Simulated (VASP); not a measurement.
Cost and result of VASP (PAW) for the band gap of SrCl$_{2}$ (fluorite). Gaps are without spin-orbit coupling. Each level names its cell: its own relaxed one, PBE's, or the starting one. A gap is the smallest over the k-mesh and a band path; hybrids may have named points in place of the path, and GW has the mesh alone. The cost counts the self-consistent run with its band path or extra points (for GW, with the PBE run and the diagonalisation ahead of it), each on the mesh and cut-off of its row, so the ratios hold those differences too. With PBE it took about 90 core-seconds. Times come from single runs on busy shared machines, so they are rough: good to a factor of about 2.

Measured: 7.50 eV (as given by Andrés Aguado et al., Journal of the Physical Society of Japan (1999), arXiv:cond-mat/9901145).

```json
[
 {"level": "LDA (own cell)", "k-mesh": "6×6×6", "cut-off (eV)": "520", "band gap (eV)": "5.10", "error (eV)": "-2.40", "cost over PBE": "within a factor of 2"},
 {"level": "PBEsol (own cell)", "k-mesh": "6×6×6", "cut-off (eV)": "520", "band gap (eV)": "5.22", "error (eV)": "-2.28", "cost over PBE": "within a factor of 2"},
 {"level": "PBE (own cell)", "k-mesh": "6×6×6", "cut-off (eV)": "520", "band gap (eV)": "5.23", "error (eV)": "-2.27", "cost over PBE": "reference"},
 {"level": "SCAN (own cell)", "k-mesh": "6×6×6", "cut-off (eV)": "520", "band gap (eV)": "5.91", "error (eV)": "-1.59", "cost over PBE": "about 3 times"},
 {"level": "r2SCAN (own cell)", "k-mesh": "6×6×6", "cut-off (eV)": "520", "band gap (eV)": "___", "error (eV)": "___", "cost over PBE": "___"}
]
```

Problem. What belongs in the gaps?

Solution. 
- r2SCAN (own cell), band gap (eV): 5.93
- r2SCAN (own cell), error (eV): -1.57
- r2SCAN (own cell), cost over PBE: about 4 times

Left out are levels that failed, ran on another kind of processor or have no fit band path; at most nine are shown.

The compound is SrCl2 in the fluorite structure.
